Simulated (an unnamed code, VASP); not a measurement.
**SnS: VASP beside the unnamed code**

One calculation is typed for both programs; each brings its own data sets and cutoff. How far apart do they land?

Method: plane waves, with VASP 6.6.1 beside it; single point at PBEsol, in the unnamed code.

**1. Set-up**

Symmetry: Cmcm, No. 63, orthorhombic system. The conventional cell has a = 4.090 Å, b = 11.796 Å, c = 4.090 Å, α = 90.00°, β = 90.00°, γ = 90.00°. Nearest to Sn lie 5 S at 2.57 to 2.91 Å. Nearest to S lie 5 Sn at 2.57 to 2.91 Å. Farther neighbours and most contacts between anions are not listed.

Coordinates:

```cif
data_structure
_symmetry_space_group_name_H-M 'Cmcm'
_symmetry_Int_Tables_number 63
_cell_length_a 4.0904
_cell_length_b 11.7962
_cell_length_c 4.0903
_cell_angle_alpha 90.000
_cell_angle_beta 90.000
_cell_angle_gamma 90.000
_cell_volume 197.37
loop_
_atom_site_label
_atom_site_type_symbol
_atom_site_symmetry_multiplicity
_atom_site_Wyckoff_symbol
_atom_site_fract_x
_atom_site_fract_y
_atom_site_fract_z
_atom_site_occupancy
Sn1 Sn 4 c 0.50000 0.37178 0.25000 1
S1 S 4 c 0.50000 0.15387 0.25000 1
```

**2. The unnamed code: single point, PBEsol**

The unnamed code runs on its default PAW (the set named soft_2) files.

With cell and atoms fixed, the geometry can't cause a difference; cores, projectors, grids and the points listed under the comparison can.

Input file input.yaml:

```yaml
crystal:
  lattice:
    - [2.0452198587, -5.8981204543, 0.0]
    - [2.0452198587, 5.8981204543, 0.0]
    - [0.0, 0.0, 4.09032326]
  atoms:
    - { symbol: Sn, position: [0.12821784, 0.87178216, 0.75] }
    - { symbol: Sn, position: [0.87178216, 0.12821784, 0.25] }
    - { symbol: S, position: [0.3461255, 0.6538745, 0.75] }
    - { symbol: S, position: [0.6538745, 0.3461255, 0.25] }
hamiltonian:
  xc: pbesol
  pseudopotentials: { kind: paw }
kpoints:
  mp_grid: { grid: [6, 6, 6] }
scf:
  occupations: { method: gaussian, width: 0.05 }
  n_extra_bands: 5
output:
  forces: true
  stress: true
  eigenvalues: true
  write_density: true
  write_potential: true
  elf: true
  volumetric_format: npy
```

Run with:

```
dft run input.yaml --threads 2 --pin off --max-ram 4608MiB --backend cpu --events-out ev --progress --plain --runs-dir out
```

Numbers of over 12 decimals in the logs are rounded to 6 here.

Output:

```text
scf.n_extra_bands = 5 over 20 filled bands (N_el = 40.0): the run solves 25 bands
Engine: dft, x86_64-unknown-linux-gnu
Pseudopotentials: kind: paw
Pseudopotential: Sn, paw, valence charge 14, recommended cutoff 420 eV (normal), Sn.paw
Pseudopotential: S, paw, valence charge 6, recommended cutoff 420 eV (normal), S.paw
Functional definition: PBEsol
  exchange = pbesol_x
  correlation = pbesol_c
Crystal: 4 atoms, lattice volume = 98.683 Å³
Basis set: ecut = 420 eV, 1921 PW (Γ), exchange–correlation on 90×90×60 points (8 copies of the dense FFT grid, shifted against one another)
Bands: 25, of which v1, the nominal top of the filled ones, is band 20 counted from 1 (19 counted from 0)
Symmetry: 8 space group operations
Space group: Cmcm (ITA 63), of the structure as read, at distance tolerance 4.6e-5 Å
k-points: 52 of 216
Non-local potential: Sn, projectors of the file, l = 0: 2, l = 1: 2, l = 2: 2, l = 3: 2
Non-local potential: S, projectors of the file, l = 0: 2, l = 1: 2, l = 2: 2
PAW form: soft (Blöchl's): semilocal exchange-correlation on the pseudo side does not see the compensation charge
PAW frozen core: Sn, regenerated for the run's functional, and the local potential with it (the file was generated under x = pbe(κ = 0.804, μ = 0.219515), c = pbe(β = 0.066725))
PAW frozen core: S, regenerated for the run's functional, and the local potential with it (the file was generated under x = pbe(κ = 0.804, μ = 0.219515), c = pbe(β = 0.066725))
PAW one-centre angular grid: Sn, 590 points (default); XC on 64 Gauss nodes
PAW one-centre angular grid: S, 110 points (default); XC on 64 Gauss nodes
Initial density: superposition of atomic densities (neutral atoms: chi_scale 0, normalization atom), corrected by the library's trained network
Initial wavefunctions: pseudopotential atomic-orbital guess
Functional: x = pbesol(κ = 0.804, μ = 0.123457), c = pbesol(β = 0.046)
SCF iter   1: F=—  HF=-13671.218975 eV  |F-HF|=—  |Δ(HF+E_count)|=         —  Δρ=5.12e-3  dr2=4.73e-2  ethr=1.77e-3  ⟨swp⟩=6.8  Hψ=6409  notcnv=0
preconditioner: auto → Resta (q_TF=auto, 2.347 Å⁻¹)  ε∞=3.1  [insulator: Δε(μ)=0.289 eV  Ē_g=16.430 eV  σ=0.050 eV  W_gap=1.00  n_scr=26 (ndim 8)  ℏωp=23.6 eV  f_vac=0.000  D(μ)=0.00/eV (n_scr^D=0)  ε∞_Penn≈3.1]
SCF iter   2: F=—  HF=-13671.204600 eV  |F-HF|=—  |Δ(HF+E_count)|=   1.44e-2  Δρ=1.51e-3  dr2=2.32e-3  ethr=1.18e-4  ⟨swp⟩=2.1  Hψ=2149  notcnv=0  defer=51
SCF iter   3: F=—  HF=-13671.204036 eV  |F-HF|=—  |Δ(HF+E_count)|=   5.64e-4  Δρ=5.53e-4  dr2=2.70e-4  ethr=5.81e-6  ⟨swp⟩=2.6  Hψ=2162  notcnv=0  defer=51
SCF iter   4: F=—  HF=-13671.204057 eV  |F-HF|=—  |Δ(HF+E_count)|=   2.12e-5  Δρ=1.83e-4  dr2=3.12e-5  ethr=6.75e-7  ⟨swp⟩=1.6  Hψ=1554  notcnv=0  defer=51
SCF iter   5: F=—  HF=-13671.204051 eV  |F-HF|=—  |Δ(HF+E_count)|=   5.53e-6  Δρ=2.46e-5  dr2=5.53e-7  ethr=7.81e-8  ⟨swp⟩=2.4  Hψ=2028  notcnv=0  defer=51
SCF iter   6: F=-13671.204052 eV  HF=-13671.204052 eV  |F-HF|=4.00e-10  |Δ(HF+E_count)|=   4.10e-7  Δρ=4.35e-6  dr2=1.98e-8  ethr=2.50e-10  ⟨swp⟩=13.8  Hψ=10245  notcnv=0
SCF 1 converged in 6 iterations: F = -13671.204052 eV  dr2 = 1.98e-8
  greatest PAW one-centre occupation: 0.993 electrons in one spin orbital (limit 2), on the Sn atom at site 1 (counted from 0), in its partial waves of l = 2
SCF converged after 6 iterations
Free energy (F): -13671.204052 eV
Harris-Foulkes:  -13671.204052 eV  (|F-HF|=4.00e-10)
Internal energy: -13671.204052 eV  (E = F + TS)
E sigma→0 (E₀):  -13671.204052 eV
Fermi energy:    8.126186 eV
--- Per-component energies (eV) ---
  E_band       = -214.969911
  E_kinetic    = 582.915295
  E_local      = -2206.649723  (includes V_loc(G=0)·N_el)
  E_nonlocal   = -4.428637
  E_hartree    = 1245.768046
  E_xc         = -951.373685
  E_vxc        = -368.704466  (∫ρ·V_xc dr)
  E_paw        = -9292.613963  (= ΣΔE_a)
  E_vpaw       = -709.638236  (= ΣTr[D̂ρ^β])
  E_aug_tail   = 0.000002  (compensation charges beyond the density's cutoff)
  E_ewald      = -3045.514965
  E_core_change = 0.693578  (= ΣΔE_core)
  E_smearing   = -0.000000  (= −TS)
  E_closure    = -0.000000  (closes the sum)
  Σ components = -13671.204052   (vs F -13671.204052, Δ=0.00e0)
--- Forces (eV/Å), atoms counted from 1 ---
  atom   1  Sn     0.00000000     0.05547433     0.00000000
  atom   2  Sn     0.00000000    -0.05547433     0.00000000
  atom   3  S      0.00000000    -0.10031606     0.00000000
  atom   4  S      0.00000000     0.10031606     0.00000000
  max |Σ_I F_I| component: 0.00e0 eV/Å
--- Stress (GPa, compression-positive) ---
       -2.050379       0.000000       0.000000
        0.000000      -1.261000       0.000000
        0.000000       0.000000      -2.022336
  P = ⅓ Tr σ = -1.7779 GPa (-17.779 kbar)
--- Band table (eV; the first three rows and the last of 52) ---
  k-point 0: bands = [... 16 lower, 4.4931, 5.5900, 5.9526, 7.4215, 11.4368, 12.0189, 12.1463, 12.8970, ... 1 higher]
  k-point 1: bands = [... 16 lower, 4.6997, 5.7453, 6.4052, 7.2178, 11.2035, 11.2267, 11.5382, 12.5031, ... 1 higher]
  k-point 2: bands = [... 16 lower, 5.2587, 6.0378, 6.9934, 7.2140, 9.7825, 10.0381, 10.0482, 11.0357, ... 1 higher]
  k-point 51: bands = [... 16 lower, 5.8414, 5.8414, 6.9194, 6.9194, 9.8048, 9.8048, 10.3224, 10.3224, ... 1 higher]
```

Wall time 3.6 s (2 threads of AMD EPYC 7B13 (Zen 3), shared host); peak memory 0.5 GiB; 6.9 s of CPU time.

The column dr2 measures how far the density is from self-consistency, as an energy; F and HF (Harris–Foulkes) agree once it is small.

The run ends at a pressure of -1.78 GPa, with forces up to 0.10 eV/Å.

**3. VASP: single point, PBEsol**

The same cell, functional, mesh and smearing now go to VASP, with its own data sets and cutoff.

Lines of VASP's logs that name or quote its potential files are left out.

Input file INCAR:

```
SYSTEM = SnS
PREC = Accurate
ENCUT = 400
EDIFF = 1E-05
NELM = 100
ISMEAR = 0
SIGMA = 0.05
LREAL = .FALSE.
ALGO = Normal
GGA = PS
NBANDS = 26
LORBIT = 11
LWAVE = .FALSE.
LCHARG = .FALSE.
KPAR = 4
```

Input file POSCAR:

```
SnS
1.0
    2.0452198587     -5.8981204543      0.0000000000
    2.0452198587      5.8981204543      0.0000000000
    0.0000000000      0.0000000000      4.0903232600
Sn S
2 2
Direct
    0.1282178400      0.8717821600      0.7500000000
    0.8717821600      0.1282178400      0.2500000000
    0.3461255000      0.6538745000      0.7500000000
    0.6538745000      0.3461255000      0.2500000000
```

Input file KPOINTS:

```
Automatic mesh
0
Gamma
6 6 6
0 0 0
```

The projector-augmented-wave data sets are Sn_d and S (PBE family, release 64).

Run with:

```
mpirun -np 4 vasp_std
```

Output:

```text
[banner, memory and clock lines left out]
running    4 mpi-ranks, on    1 nodes
 distrk:  each k-point on    1 cores,    4 groups
 distr:  one band on    1 cores,    1 groups

 POSCAR found type information on POSCAR SnS
 POSCAR found :  2 types and       4 ions
|                                                                             |
|               ----> ADVICE to this user running VASP <----                  |
|                                                                             |
|     You enforced a specific xc type in the INCAR file but a different       |
|     [... a line on the potential file left out ...]
|     I HOPE YOU KNOW WHAT YOU ARE DOING!                                     |
|                                                                             |

 LDA part: xc-table for (Slater+PW92), standard interpolation
 POSCAR, INCAR and KPOINTS ok, starting setup
 FFT: planning ... GRIDC
 FFT: planning ... GRID_SOFT
 FFT: planning ... GRID
 WAVECAR not read
 entering main loop
       N       E                     dE             d eps       ncg     rms          rms(c)
DAV:   1     0.327866067846E+03    0.32787E+03   -0.17349E+04  2738   0.174E+03
DAV:   2     0.248420092308E+02   -0.30302E+03   -0.29702E+03  2808   0.426E+02
DAV:   3    -0.177354688873E+02   -0.42577E+02   -0.41486E+02  3328   0.152E+02
DAV:   4    -0.196549773543E+02   -0.19195E+01   -0.19120E+01  3204   0.342E+01
DAV:   5    -0.197090717477E+02   -0.54094E-01   -0.54059E-01  3596   0.594E+00    0.761E+00
DAV:   6    -0.191165285511E+02    0.59254E+00   -0.16123E+00  3628   0.780E+00    0.501E+00
DAV:   7    -0.191108552168E+02    0.56733E-02   -0.33010E-01  3440   0.278E+00    0.224E+00
DAV:   8    -0.191075194594E+02    0.33358E-02   -0.39231E-02  3774   0.140E+00    0.233E-01
DAV:   9    -0.191068364540E+02    0.68301E-03   -0.64630E-03  3518   0.520E-01    0.955E-02
DAV:  10    -0.191068957125E+02   -0.59258E-04   -0.55337E-04  3020   0.147E-01    0.522E-02
DAV:  11    -0.191069131614E+02   -0.17449E-04   -0.79025E-05  3308   0.597E-02    0.193E-02
DAV:  12    -0.191069114418E+02    0.17196E-05   -0.10884E-05  1568   0.243E-02
   1 F= -.19106911E+02 E0= -.19106911E+02  d E =-.687012E-08
```

Parts of OUTCAR (step 3):

```text
ion  position               nearest neighbor table
   1  0.128  0.872  0.750-   3 2.57   4 2.91   4 2.91   4 2.91   4 2.91   2 3.65   2 3.65
   2  0.872  0.128  0.250-   4 2.57   3 2.91   3 2.91   3 2.91   3 2.91   1 3.65   1 3.65
   3  0.346  0.654  0.750-   1 2.57   2 2.91   2 2.91   2 2.91   2 2.91
   4  0.654  0.346  0.250-   2 2.57   1 2.91   1 2.91   1 2.91   1 2.91

  LATTYP: Found a base centered orthorhombic cell.
 ALAT       =     4.0904397174
 B/A-ratio  =     2.8838564369
 C/A-ratio  =     0.9999715294

 Subroutine GETGRP returns: Found  8 space group operations
 (whereof  4 operations were pure point group operations)

The static configuration has the point symmetry C_2h.
 The point group associated with its full space group is D_2h.

 Found     52 irreducible k-points:

   k-points           NKPTS =     52   k-points in BZ     NKDIM =     52   number of bands    NBANDS=     26

   dimension x,y,z NGX =    42 NGY =   42 NGZ =   28
   dimension x,y,z NGXF=    84 NGYF=   84 NGZF=   56

   ENCUT  =  400.0 eV  29.40 Ry    5.42 a.u.  10.18 10.18  6.67*2*pi/ulx,y,z

   NELECT =      40.0000    total number of electrons

 k-points in reciprocal lattice and weights: Automatic mesh
   0.00000000  0.00000000  0.00000000       0.005
   0.16666667  0.00000000  0.00000000       0.019
   0.33333333 -0.00000000  0.00000000       0.019
   0.50000000  0.00000000  0.00000000       0.009
   0.16666667  0.16666667  0.00000000       0.009
   0.33333333  0.16666667  0.00000000       0.019
   0.50000000  0.16666667  0.00000000       0.019
  -0.33333333  0.16666667  0.00000000       0.019
  -0.16666667  0.16666667  0.00000000       0.009
[...]
-0.33333333  0.33333333  0.50000000       0.009
   0.50000000  0.50000000  0.50000000       0.005

 average (electrostatic) potential at core
       1-100.7092       2-100.7092       3 -85.4367       4 -85.4367

 E-fermi :   6.0988

 k-point     1 :       0.0000    0.0000    0.0000
  band No.  band energies     occupation
    ...
     16       2.2203      2.00000
     17       2.4614      2.00000
     18       3.5603      2.00000
     19       3.9225      2.00000
     20       5.3957      2.00000
     21       9.4202      0.00000
     22       9.9949      0.00000
     23      10.1256      0.00000
     24      10.8771      0.00000
     25      10.9685      0.00000
    ...

 k-point     2 :       0.1667    0.0000    0.0000
  band No.  band energies     occupation
    ...
     16       2.4508      2.00000
     17       2.8686      2.00000
     18       4.0237      2.00000
     19       4.3959      2.00000
     20       5.3230      2.00000
     21       8.3418      0.00000
     22       9.6737      0.00000
     23       9.8440      0.00000
     24      10.3166      0.00000
     25      10.3795      0.00000
    ...

 k-point     3 :       0.3333   -0.0000    0.0000
  band No.  band energies     occupation
    ...
     16       3.0802      2.00000
     17       3.4737      2.00000
     18       4.1646      2.00000
     19       5.0339      2.00000
     20       5.4718      2.00000
     21       7.1466      0.00000
     22       8.1614      0.00000
     23       8.6417      0.00000
     24       9.1252      0.00000
     25       9.6527      0.00000
    ...

  Total       -1.2271999     -0.7815915     -1.2187117      0.0000000     -0.0000000      0.0000000
  in kB      -19.9243707    -12.6896352    -19.7865606      0.0000000     -0.0000000      0.0000000
  external PRESSURE =     -17.4668555 kB  Pullay stress =       0.0000000 kB

  energy-cutoff  :      400.00
  volume of cell :       98.68
      direct lattice vectors                 reciprocal lattice vectors
     2.045219859 -5.898120454  0.000000000     0.244472494 -0.084772769  0.000000000
     2.045219859  5.898120454  0.000000000     0.244472494  0.084772769  0.000000000
     0.000000000  0.000000000  4.090323260     0.000000000  0.000000000  0.244479455

 POSITION                                       TOTAL-FORCE (eV/Angst)
 -----------------------------------------------------------------------------------
      2.04522      4.38563      3.06774         0.000000      0.059268      0.000000
      2.04522     -4.38563      1.02258         0.000000     -0.059268      0.000000
      2.04522      1.81514      3.06774         0.000000     -0.103366      0.000000
      2.04522     -1.81514      1.02258         0.000000      0.103366     -0.000000
 -----------------------------------------------------------------------------------
    total drift:                                0.000000     -0.000000      0.000000

  FREE ENERGIE OF THE ION-ELECTRON SYSTEM (eV)
  ---------------------------------------------------
  free  energy   TOTEN  =       -19.1069114418 eV

  energy  without entropy=      -19.1069114350  energy(sigma->0) =      -19.10691144

 total charge
# of ion       s       p       d       tot
------------------------------------------
    1        1.351   0.706  10.006  12.064
    2        1.351   0.706  10.006  12.064
    3        1.349   2.311   0.000   3.660
    4        1.349   2.311   0.000   3.660
--------------------------------------------------
tot          5.400   6.033  20.012  31.446

[... 3 further parts left out ...]
```

The run ends at a pressure of -1.75 GPa, with forces up to 0.10 eV/Å.

**4. Comparison**

Known differences besides the PAW data sets themselves: the cutoff is 420 eV in the unnamed code and 400 eV in VASP; the unnamed code makes its cores anew for this functional, VASP keeps those of its PBE data sets; VASP leaves aspherical gradient terms in its spheres out (LASPH is not set), the unnamed code keeps them. Total energies have different zeros and are not compared.

The two programs side by side:

```csv
quantity,unnamed code,VASP,difference
pressure (GPa),-1.78,-1.75,-0.03
gap on the k mesh (eV),0.342,0.330,+0.012
```

Forces (eV/Å; atoms numbered as in POSCAR):

```csv
atom,"unnamed code x, y, z","VASP x, y, z"
Sn1,"0.000, 0.055, 0.000","0.000, 0.059, 0.000"
Sn2,"0.000, -0.055, 0.000","0.000, -0.059, 0.000"
S3,"0.000, -0.100, 0.000","0.000, -0.103, 0.000"
S4,"0.000, 0.100, 0.000","0.000, 0.103, 0.000"
```

The forces differ by 2.0 meV/Å r.m.s., which is 4.1 % of the r.m.s. force of 0.05 eV/Å (both taken over all components). The unnamed code's pressure holds a Pulay correction of 0.03 GPa; VASP's holds none.

**5. Looking for the cause**

An all-electron run, which needs no data sets, serves as referee.

```csv
run,r.m.s. force difference (meV/Å)
as above,2.0
The unnamed code's all-electron LAPW method,3.1
```

The further unnamed-code run took 22 s on 2 threads of AMD EPYC 7B13 (Zen 3), shared host.

**6. Summary of results**

| Quantity | Value |
| --- | --- |
| r.m.s. force difference (single point, PBEsol) | 2.0 meV/Å |

In words: The r.m.s. force difference is 2.0 meV/Å (single point, PBEsol), within the 12 meV/Å picked in this series as the mark of a large difference. For single point, PBEsol: no further run halves the r.m.s. force difference; only the unnamed code's side was varied. The all-electron run, which needs no data set, lies 3.1 meV/Å from VASP, against 2.0 for the unnamed code's PAW result. Differences of this kind measure data sets and numerical settings, not the functional's error against experiment.

[Lines on the potential files, build, host, timing and source positions are cut from VASP's logs without a mark.]

[Logs are printed without paths, hosts, clocks, repeated set-up lines and the standing remarks that a program may print on its own settings, such as how far it seeks lower states.]

[Hosts, paths, dates, database ids (printed as entryN), source tags and the programs' standing remarks are cut or masked in the printed files.]
